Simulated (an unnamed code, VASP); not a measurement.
# SnS2: VASP beside the unnamed code

Wanted: the spread between two codes on one cell, functional and k mesh. The structure shown is the end of the unnamed-code relaxation below.

Main program and level: unnamed code; plane waves, with VASP 6.6.1 beside it; PBE with D3(BJ).

## 1. The starting structure

The structure is trigonal, space group P-3m1 (No. 164). Conventional cell: a = 3.559 Å, b = 3.559 Å, c = 5.947 Å, α = 90.00°, β = 90.00°, γ = 120.00°. Nearest to Sn lie 6 S at 2.55 Å. Nearest to S lie 3 Sn at 2.55 Å. Farther neighbours and most contacts between anions are not listed.

## 2. The unnamed code: relaxation, PBE with D3(BJ)

The unnamed code runs on its PAW soft_1 files.

This run makes the geometry at which the two programs are then compared.

File input.yaml:

```yaml
crystal:
  lattice:
    - [3.55949648, 0.0, 0.0]
    - [-1.77974824, 3.0826143764, 0.0]
    - [0.0, 0.0, 5.90944419]
  atoms:
    - { symbol: Sn, position: [0.0, 0.0, 0.0] }
    - { symbol: S, position: [0.6666667, 0.3333333, 0.7453574] }
    - { symbol: S, position: [0.3333333, 0.6666667, 0.2546426] }
kpoints:
  mp_grid: { grid: [9, 9, 5] }
scf:
  occupations: { method: fermi_dirac, width: 0.02 }
hamiltonian:
  xc: pbe
  pseudopotentials: { kind: paw, paw: { folder: soft_1 } }
  dispersion: d3bj
basis:
  ecutwfc: 600
output:
  forces: true
  stress: true
relax:
  f_tol: 0.005
  max_steps: 70
  cell: { stress_tol: 0.02, p_target: 0, fix: [a, b, alpha, beta, gamma] }
```

Started as:

```bash
$ dft run input.yaml --threads 4 --pin off --max-ram 18432MiB --backend cpu --events-out ev --progress --plain --runs-dir out
```

Numbers of over 12 decimals in the logs are rounded to 6 here.

Log:

```text
Engine: dft, aarch64-unknown-linux-gnu
Pseudopotentials: kind: paw
Pseudopotential: Sn, paw, valence charge 14, recommended cutoff 420 eV (normal), soft_1/Sn.paw
Pseudopotential: S, paw, valence charge 6, recommended cutoff 420 eV (normal), soft_1/S.paw
Functional definition: PBE
  parameter kappa = 0.804
  parameter beta = 0.066725
  exchange = pbe_x(kappa = kappa, mu = beta*pi^2/3)
  correlation = pbe_c(beta = beta)
Crystal: 3 atoms, lattice volume = 64.842 Å³
Basis set: ecut = 600 eV, 2153 PW (Γ), exchange–correlation on 60×60×96 points (8 copies of the dense FFT grid, shifted against one another)
Bands: 17, of which v1, the nominal top of the filled ones, is band 13 counted from 1 (12 counted from 0)
Symmetry: 12 space group operations
Space group: P-3m1 (ITA 164), of the structure as read, at distance tolerance 4.0e-5 Å
k-points: 50 of 405
Non-local potential: Sn, projectors of the file, l = 0: 2, l = 1: 2, l = 2: 2, l = 3: 1
Non-local potential: S, projectors of the file, l = 0: 2, l = 1: 2, l = 2: 1
PAW form: soft (Blöchl's): semilocal exchange-correlation on the pseudo side does not see the compensation charge
PAW one-centre angular grid: Sn, 590 points (default); XC on 64 Gauss nodes
PAW one-centre angular grid: S, 110 points (default); XC on 64 Gauss nodes
Initial density: superposition of atomic densities (chi_scale 0.1, normalization cell, long waves kept (reshape's long-wave potential 0.09 eV rms))
Initial wavefunctions: pseudopotential atomic-orbital guess
Functional: x = pbe(κ = 0.804, μ = 0.219515), c = pbe(β = 0.066725)
SCF iter   1: F=—  HF=-7830.663585 eV  |F-HF|=—  |Δ(HF+E_count)|=         —  Δρ=3.39e-2  dr2=9.54e-1  ethr=3.10e-3  ⟨swp⟩=7.4  Hψ=5430  notcnv=0
preconditioner: auto → Resta (q_TF=auto, 2.343 Å⁻¹)  ε∞=3.1  [insulator: Δε(μ)=1.588 eV  Ē_g=16.375 eV  σ=0.020 eV  W_gap=1.00  n_scr=22 (ndim 8)  ℏωp=23.5 eV  f_vac=0.003  D(μ)=0.00/eV (n_scr^D=0)  ε∞_Penn≈3.1]
SCF iter   2: F=—  HF=-7830.450685 eV  |F-HF|=—  |Δ(HF+E_count)|=   2.13e-1  Δρ=1.80e-2  dr2=2.13e-1  ethr=3.10e-3  ⟨swp⟩=2.1  Hψ=1456  notcnv=0
SCF iter   3: F=—  HF=-7830.413728 eV  |F-HF|=—  |Δ(HF+E_count)|=   3.70e-2  Δρ=3.77e-3  dr2=7.00e-3  ethr=8.18e-4  ⟨swp⟩=2.0  Hψ=1301  notcnv=0
SCF iter   4: F=—  HF=-7830.416249 eV  |F-HF|=—  |Δ(HF+E_count)|=   2.52e-3  Δρ=6.95e-4  dr2=4.85e-4  ethr=2.69e-5  ⟨swp⟩=2.3  Hψ=1523  notcnv=0
SCF iter   5: F=—  HF=-7830.416421 eV  |F-HF|=—  |Δ(HF+E_count)|=   1.72e-4  Δρ=2.28e-4  dr2=4.50e-5  ethr=1.87e-6  ⟨swp⟩=2.4  Hψ=1456  notcnv=0
SCF iter   6: F=—  HF=-7830.416488 eV  |F-HF|=—  |Δ(HF+E_count)|=   6.72e-5  Δρ=4.54e-5  dr2=1.75e-6  ethr=1.73e-7  ⟨swp⟩=2.0  Hψ=1253  notcnv=0
SCF iter   7: F=-7830.416491 eV  HF=-7830.416491 eV  |F-HF|=1.53e-7  |Δ(HF+E_count)|=   2.18e-6  Δρ=7.31e-6  dr2=4.51e-8  ethr=3.85e-10  ⟨swp⟩=4.7  Hψ=4173  notcnv=0
SCF 1 converged in 7 iterations: F = -7830.416491 eV  dr2 = 4.51e-8
  greatest PAW one-centre occupation: 0.993 electrons in one spin orbital (limit 2), on the Sn atom at site 0 (counted from 0), in its partial waves of l = 2
relax step   1: F+E_penalty+E_count = -7830.41649071 eV  Δ(F+E_penalty+E_count) = +0.000e0 eV  max|allowed force component| = 1.350e-1 eV/Å  Δτ_max = 0.0000 Å  P = +4.041 GPa  Ω = 64.842 Å³  fix = [a, b, alpha, beta, gamma]  reactions: a +5.501, b +5.501 GPa  (7 SCF iters, dr2 threshold 1.00e-7 eV, accepted)
[...]
relax step   2: F+E_penalty+E_count = -7830.41655646 eV  Δ(F+E_penalty+E_count) = -6.575e-5 eV  max|allowed force component| = 1.402e-1 eV/Å  Δτ_max = 0.0178 Å  P = +2.844 GPa  Ω = 65.055 Å³  energy of the carried Pulay correction = -3.499e-6 eV  fix = [a, b, alpha, beta, gamma]  reactions: a +4.681, b +4.681 GPa  (5 SCF iters, dr2 threshold 3.00e-7 eV, accepted)
[...]
relax step   3: F+E_penalty+E_count = -7830.41823328 eV  Δ(F+E_penalty+E_count) = -1.677e-3 eV  max|allowed force component| = 1.535e-3 eV/Å  Δτ_max = 0.0145 Å  P = +3.353 GPa  Ω = 65.208 Å³  energy of the carried Pulay correction = -6.001e-6 eV  fix = [a, b, alpha, beta, gamma]  reactions: a +5.019, b +5.019 GPa  (5 SCF iters, dr2 threshold 3.00e-7 eV, accepted)
[...]
relax step   4: F+E_penalty+E_count = -7830.41823841 eV  Δ(F+E_penalty+E_count) = -5.131e-6 eV  max|allowed force component| = 2.917e-4 eV/Å  Δτ_max = 0.0012 Å  P = +3.343 GPa  Ω = 65.258 Å³  energy of the carried Pulay correction = -6.820e-6 eV  fix = [a, b, alpha, beta, gamma]  reactions: a +5.011, b +5.011 GPa  (5 SCF iters, dr2 threshold 1.07e-9 eV, accepted)
[...]
relax step   5: F+E_penalty+E_count = -7830.41824558 eV  Δ(F+E_penalty+E_count) = -7.171e-6 eV  max|allowed force component| = 2.848e-4 eV/Å  Δτ_max = 0.0000 Å  P = +3.343 GPa  Ω = 65.258 Å³  fix = [a, b, alpha, beta, gamma]  reactions: a +5.011, b +5.011 GPa  stress off target by 7.47e-3 GPa on what of the cell is left free  SCF on the basis re-selected at this cell (its energy is not comparable with the rows above)  (6 SCF iters)
basis re-selected at this cell: Δ(F+E_penalty+E_count) = -7.171e-6 eV, ΔP = -0.000 GPa vs the last step (what re-selecting the basis moved, of the pressure what is left beyond the Pulay correction that the steps carried, after the strain that the cell walked since its last selection, with what the two solves' SCF thresholds leave and, on support functions, any second-order correction that the steps lacked; it is no m [...]
SCF converged after 6 iterations
Free energy (F): -7830.418246 eV
Harris-Foulkes:  -7830.418246 eV  (|F-HF|=2.73e-12)
Internal energy: -7830.418246 eV  (E = F + TS)
E sigma→0 (E₀):  -7830.418246 eV
Fermi energy:    7.802737 eV
--- Per-component energies (eV) ---
  E_band       = -105.526627
  E_kinetic    = 381.227488
  E_local      = -1728.232515  (includes V_loc(G=0)·N_el)
  E_nonlocal   = 214.783045
  E_hartree    = 809.384834
  E_xc         = -303.295768
  E_vxc        = -245.412986  (∫ρ·V_xc dr)
  E_paw        = -5589.287385  (= ΣΔE_a)
  E_vpaw       = -346.661367  (= ΣTr[D̂ρ^β])
  E_aug_tail   = 0.000040  (compensation charges beyond the density's cutoff)
  E_ewald      = -1613.975276
  E_disp       = -1.022708  (pairwise vdW)
  E_smearing   = -0.000000  (= −TS)
  E_closure    = -0.000000  (closes the sum)
  Σ components = -7830.418246   (vs F -7830.418246, Δ=0.00e0)
--- Forces (eV/Å), atoms counted from 1 ---
  atom   1  Sn     0.00000000     0.00000000     0.00000000
  atom   2  S     -0.00000000     0.00000000    -0.00028479
  atom   3  S      0.00000000    -0.00000000     0.00028479
  max |Σ_I F_I| component: 3.70e-17 eV/Å
--- Stress (GPa, compression-positive) ---
        5.011027       0.000000       0.000000
        0.000000       5.011027       0.000000
        0.000000       0.000000       0.007471
  P = ⅓ Tr σ = 3.3432 GPa (33.432 kbar)
--- Relaxed structure (4 steps of the walk, 4 accepted, 1 SCFs on fresh bases) ---
  F+E_penalty+E_count = -7830.41824558 eV   max|allowed force component| = 2.848e-4 eV/Å   (the final SCF, on the basis selected at the relaxed cell)
  cell:  # Å, volume = 65.2580 Å³
    - [3.559496, 0, 0]
    - [-1.779748, 3.082614, 0]
    - [0, 0, 5.947385]
  atoms:
    - { symbol: Sn, position: [0, 0, 0.0] }
    - { symbol: S, position: [0.666667, 0.333333, 0.744993] }
    - { symbol: S, position: [0.333333, 0.666667, 0.255007] }
```

Together with a second run for the bands (not shown), it took 14 s on 4 threads of Arm Neoverse N1, shared host.

Reading the cycles: dr2 is the Hartree energy of the density residual (eV), the measure of convergence; HF is the Harris–Foulkes estimate of the energy, which meets the free energy F at convergence.

## 3. VASP: single point, PBE with D3(BJ), pair 1

The same cell, functional, mesh and smearing now go to VASP, with its own data sets.

Lines of VASP's logs that name or quote its potential files are left out.

File INCAR:

```
SYSTEM = SnS2
PREC = Accurate
ENCUT = 500
EDIFF = 1E-06
NELM = 120
ISMEAR = -1
SIGMA = 0.02
LREAL = .FALSE.
ALGO = Normal
GGA = PE
IVDW = 12
NBANDS = 19
LORBIT = 11
LWAVE = .FALSE.
LCHARG = .FALSE.
ISIF = 2
LASPH = .TRUE.
GGA_COMPAT = .FALSE.
EFERMI = MIDGAP
KPAR = 2
```

File POSCAR:

```
SnS2
1.0
    3.5594964800      0.0000000000      0.0000000000
   -1.7797482400      3.0826143764      0.0000000000
    0.0000000000      0.0000000000      5.9473851748
Sn S
1 2
Direct
    0.0000000000      0.0000000000      0.0000000000
    0.6666666667      0.3333333333      0.7449925373
    0.3333333333      0.6666666667      0.2550074627
```

File KPOINTS:

```
Automatic mesh
0
Gamma
9 9 5
0 0 0
```

The projector-augmented-wave data sets are Sn_d and S (PBE family, release 64).

Started as:

```bash
$ mpirun -np 2 vasp_std
```

Log:

```text
[banner, memory and clock lines left out]
running    2 mpi-ranks, on    1 nodes
 distrk:  each k-point on    1 cores,    2 groups
 distr:  one band on    1 cores,    1 groups

 POSCAR found type information on POSCAR SnS
 POSCAR found :  2 types and       3 ions
 LDA part: xc-table for (Slater+PW92), standard interpolation
 POSCAR, INCAR and KPOINTS ok, starting setup
 FFT: planning ... GRIDC
 FFT: planning ... GRID_SOFT
 FFT: planning ... GRID
 WAVECAR not read
 entering main loop
       N       E                     dE             d eps       ncg     rms          rms(c)
DAV:   1     0.210978235980E+03    0.21098E+03   -0.12261E+04  1941   0.162E+03
DAV:   2     0.105768322012E+02   -0.20040E+03   -0.19411E+03  2068   0.405E+02
DAV:   3    -0.127211419796E+02   -0.23298E+02   -0.22750E+02  2348   0.121E+02
DAV:   4    -0.135253729013E+02   -0.80423E+00   -0.80262E+00  2345   0.233E+01
DAV:   5    -0.135477052406E+02   -0.22332E-01   -0.22330E-01  2723   0.394E+00    0.927E+00
DAV:   6    -0.130859506484E+02    0.46175E+00   -0.97219E-01  2924   0.111E+01    0.660E+00
DAV:   7    -0.130578970934E+02    0.28054E-01   -0.31302E-01  2442   0.367E+00    0.196E+00
DAV:   8    -0.130569170732E+02    0.98002E-03   -0.29515E-02  2527   0.170E+00    0.721E-01
DAV:   9    -0.130571781264E+02   -0.26105E-03   -0.28127E-03  2170   0.393E-01    0.173E-01
DAV:  10    -0.130571570674E+02    0.21059E-04   -0.42327E-04  2540   0.149E-01    0.810E-02
DAV:  11    -0.130572013386E+02   -0.44271E-04   -0.67079E-05  2086   0.554E-02    0.161E-02
DAV:  12    -0.130572037885E+02   -0.24499E-05   -0.35919E-06  2423   0.144E-02    0.175E-02
DAV:  13    -0.130572051801E+02   -0.13917E-05   -0.27289E-06  1793   0.125E-02    0.361E-03
DAV:  14    -0.130572051989E+02   -0.18800E-07   -0.99939E-08  1316   0.250E-03
   1 F= -.14079671E+02 E0= -.14079671E+02  d E =-.105360E-15
```

Parts of OUTCAR (step 3):

```text
ion  position               nearest neighbor table
   1  0.000  0.000  0.000-   2 2.55   3 2.55   2 2.55   3 2.55   2 2.55   3 2.55
   2  0.667  0.333  0.745-   1 2.55   1 2.55   1 2.55
   3  0.333  0.667  0.255-   1 2.55   1 2.55   1 2.55

  LATTYP: Found a hexagonal cell.
 ALAT       =     3.5594964800
 C/A-ratio  =     1.6708501352

 Subroutine GETGRP returns: Found 12 space group operations
 (whereof 12 operations were pure point group operations)

The static configuration has the point symmetry D_3d.

 Found     50 irreducible k-points:

   k-points           NKPTS =     50   k-points in BZ     NKDIM =     50   number of bands    NBANDS=     19

   dimension x,y,z NGX =    28 NGY =   28 NGZ =   48
   dimension x,y,z NGXF=    56 NGYF=   56 NGZF=   96

   ENCUT  =  500.0 eV  36.75 Ry    6.06 a.u.   6.49  6.49 10.84*2*pi/ulx,y,z

   NELECT =      26.0000    total number of electrons

 k-points in reciprocal lattice and weights: Automatic mesh
   0.00000000  0.00000000  0.00000000       0.002
   0.11111111  0.00000000  0.00000000       0.015
   0.22222222  0.00000000  0.00000000       0.015
   0.33333333  0.00000000  0.00000000       0.015
   0.44444444  0.00000000  0.00000000       0.015
   0.11111111  0.11111111  0.00000000       0.015
   0.22222222  0.11111111  0.00000000       0.030
   0.33333333  0.11111111  0.00000000       0.030
   0.44444444  0.11111111  0.00000000       0.015
[...]
-0.22222222 -0.44444444  0.40000000       0.030
   0.33333333  0.33333333  0.40000000       0.010

 average (electrostatic) potential at core
       1-101.3467       2 -85.3523       3 -85.3523

 E-fermi :   5.8692

 k-point     1 :       0.0000    0.0000    0.0000
  band No.  band energies     occupation
    ...
      9       4.7130      2.00000
     10       4.7130      2.00000
     11       4.9038      2.00000
     12       4.9813      2.00000
     13       4.9813      2.00000
     14       7.4186      0.00000
     15       9.1499      0.00000
     16      10.8922      0.00000
     17      10.8922      0.00000
     18      13.7756      0.00000
    ...

 k-point     2 :       0.1111    0.0000    0.0000
  band No.  band energies     occupation
    ...
      9       3.5705      2.00000
     10       4.2656      2.00000
     11       4.3664      2.00000
     12       4.9667      2.00000
     13       5.1425      2.00000
     14       8.0747      0.00000
     15       9.7683      0.00000
     16      10.5477      0.00000
     17      11.1318      0.00000
     18      13.7441      0.00000
    ...

 k-point     3 :       0.2222    0.0000    0.0000
  band No.  band energies     occupation
    ...
      9       1.9663      2.00000
     10       3.1959      2.00000
     11       3.6210      2.00000
     12       4.8691      2.00000
     13       5.1324      2.00000
     14       8.1178      0.00000
     15       9.9305      0.00000
     16      11.3409      0.00000
     17      11.4568      0.00000
     18      12.5218      0.00000
    ...

 Edisp (eV)   -1.02247

  Total       1.97733     1.97733    -0.05197     0.00000     0.00000    -0.00000
  in kB      48.54632    48.54632    -1.27597     0.00000     0.00000    -0.00000
  external pressure =       31.94 kB  Pullay stress =        0.00 kB

  energy-cutoff  :      500.00
  volume of cell :       65.26
      direct lattice vectors                 reciprocal lattice vectors
     3.559496480  0.000000000  0.000000000     0.280938612  0.162199983  0.000000000
    -1.779748240  3.082614376  0.000000000     0.000000000  0.324399966  0.000000000
     0.000000000  0.000000000  5.947385175     0.000000000  0.000000000  0.168141119

 POSITION                                       TOTAL-FORCE (eV/Angst)
 -----------------------------------------------------------------------------------
      0.00000      0.00000      0.00000         0.000000     -0.000000     -0.000000
      1.77975      1.02754      4.43076         0.000000      0.000000      0.009647
     -0.00000      2.05508      1.51663        -0.000000      0.000000     -0.009647
 -----------------------------------------------------------------------------------
    total drift:                               -0.000000      0.000000      0.000000

  FREE ENERGIE OF THE ION-ELECTRON SYSTEM (eV)
  ---------------------------------------------------
  free  energy   TOTEN  =       -14.0796709442 eV

  energy  without entropy=      -14.0796709442  energy(sigma->0) =      -14.07967094

 total charge
# of ion       s       p       d       tot
------------------------------------------
    1        1.020   1.074  10.162  12.255
    2        1.368   2.345   0.000   3.713
    3        1.368   2.345   0.000   3.713
--------------------------------------------------
tot          3.756   5.765  10.162  19.682

[... 3 further parts left out ...]
```

The run ends at a pressure of 3.19 GPa, with forces up to 0.0096 eV/Å.

## 4. Side by side

Known differences besides the potentials themselves: the cutoff is 600 eV in the unnamed code and 500 eV in VASP; the unnamed code's pressure holds a Pulay correction, VASP's none. Total energies have different zeros and are not compared.

Both answers:

```csv
quantity,unnamed code,VASP,difference
pressure (GPa),3.34,3.19,+0.15
gap on the k mesh (eV),1.346,1.346,+0.001
```

The largest component of a force difference here is 10 meV/Å. A gap on the mesh is an upper bound, since the band edges may lie between its points.

## 5. The unnamed code: relaxation, PBE with D3(BJ)

This run makes the geometry at which the two programs are then compared. The cell compared in this pair holds 66.09 Å³, against 65.26 Å³ for the pair before.

The structure compared here is the end of the unnamed-code relaxation.

Edit input.yaml of step 2 so:

```diff
@@ -2,5 +2,5 @@
   lattice:
-    - [3.55949648, 0.0, 0.0]
-    - [-1.77974824, 3.0826143764, 0.0]
-    - [0.0, 0.0, 5.90944419]
+    - [3.59619232, 0.0, 0.0]
+    - [-1.79809616, 3.114393906, 0.0]
+    - [0.0, 0.0, 5.87461446]
   atoms:
@@ -22,2 +22,6 @@
   stress: true
+  write_density: true
+  write_potential: true
+  elf: true
+  volumetric_format: npy
 relax:
```

Started as:

```bash
$ dft run input.yaml --threads 4 --pin off --max-ram 18432MiB --backend cpu --events-out ev --progress --plain --runs-dir out
```

Log:

```text
[...]
Crystal: 3 atoms, lattice volume = 65.795 Å³
Basis set: ecut = 600 eV, 2189 PW (Γ), exchange–correlation on 60×60×96 points (8 copies of the dense FFT grid, shifted against one another)
Bands: 17, of which v1, the nominal top of the filled ones, is band 13 counted from 1 (12 counted from 0)
Symmetry: 12 space group operations
[...]
k-points: 50 of 405
[...]
k-point 49: bands = [... 9 lower, 2.8116, 3.2725, 6.3927, 6.3927, 9.8090, 12.1836, 12.1836, 14.0102]
--- Relaxed structure (4 steps of the walk, 3 accepted, 1 SCFs on fresh bases) ---
[...]
cell:  # Å, volume = 66.0903 Å³
    - [3.596192, 0, 0]
    - [-1.798096, 3.114394, 0]
    - [0, 0, 5.900937]
  atoms:
    - { symbol: Sn, position: [0, 0, 0] }
    - { symbol: S, position: [0.666667, 0.333333, 0.745145] }
    - { symbol: S, position: [0.333333, 0.666667, 0.254855] }
[key lines of the parts left out:]
SCF converged after 6 iterations
Free energy (F): -7830.452615 eV
Fermi energy:    7.607187 eV
P = ⅓ Tr σ = 2.1365 GPa (21.365 kbar)
```

Together with a second run for the bands (not shown), it took 16 s on 4 threads of Arm Neoverse N1, shared host.

## 6. VASP: single point, PBE with D3(BJ), pair 2

The same cell, functional, mesh and smearing now go to VASP, with its own data sets.

INCAR is that of step 3.

File POSCAR:

```
SnS2
1.0
    3.5961923200      0.0000000000      0.0000000000
   -1.7980961600      3.1143939060      0.0000000000
    0.0000000000      0.0000000000      5.9009370514
Sn S
1 2
Direct
    0.0000000000      0.0000000000      0.0000000000
    0.6666666667      0.3333333333      0.7451454939
    0.3333333333      0.6666666667      0.2548545061
```

KPOINTS is that of step 3.

Started as:

```bash
$ mpirun -np 2 vasp_std
```

Log:

```text
[... set-up lines as in an earlier step ...]
 entering main loop
       N       E                     dE             d eps       ncg     rms          rms(c)
DAV:   1     0.209618905395E+03    0.20962E+03   -0.12334E+04  1924   0.161E+03
DAV:   2     0.109130692331E+02   -0.19871E+03   -0.19239E+03  2047   0.407E+02
DAV:   3    -0.127053359860E+02   -0.23618E+02   -0.22994E+02  2350   0.120E+02
DAV:   4    -0.135735407300E+02   -0.86820E+00   -0.86629E+00  2352   0.237E+01
[...]
DAV:  12    -0.131041859937E+02   -0.11875E-05   -0.33929E-06  2438   0.135E-02    0.165E-02
DAV:  13    -0.131041875882E+02   -0.15946E-05   -0.32628E-06  1972   0.137E-02    0.428E-03
DAV:  14    -0.131041875976E+02   -0.93532E-08   -0.91940E-08  1319   0.236E-03
   1 F= -.14113413E+02 E0= -.14113413E+02  d E =-.267326E-16
```

[end of part 1 of 2]

[Lines on the potential files, build, host, timing and source positions are cut from VASP's logs without a mark.]

[Logs are printed without paths, hosts, clocks, repeated set-up lines and the standing remarks that a program may print on its own settings, such as how far it seeks lower states.]

[Hosts, paths, dates, database ids (printed as entryN), source tags and the programs' standing remarks are cut or masked in the printed files.]

[VASP runs that did not converge can be left out without a line of their own.]
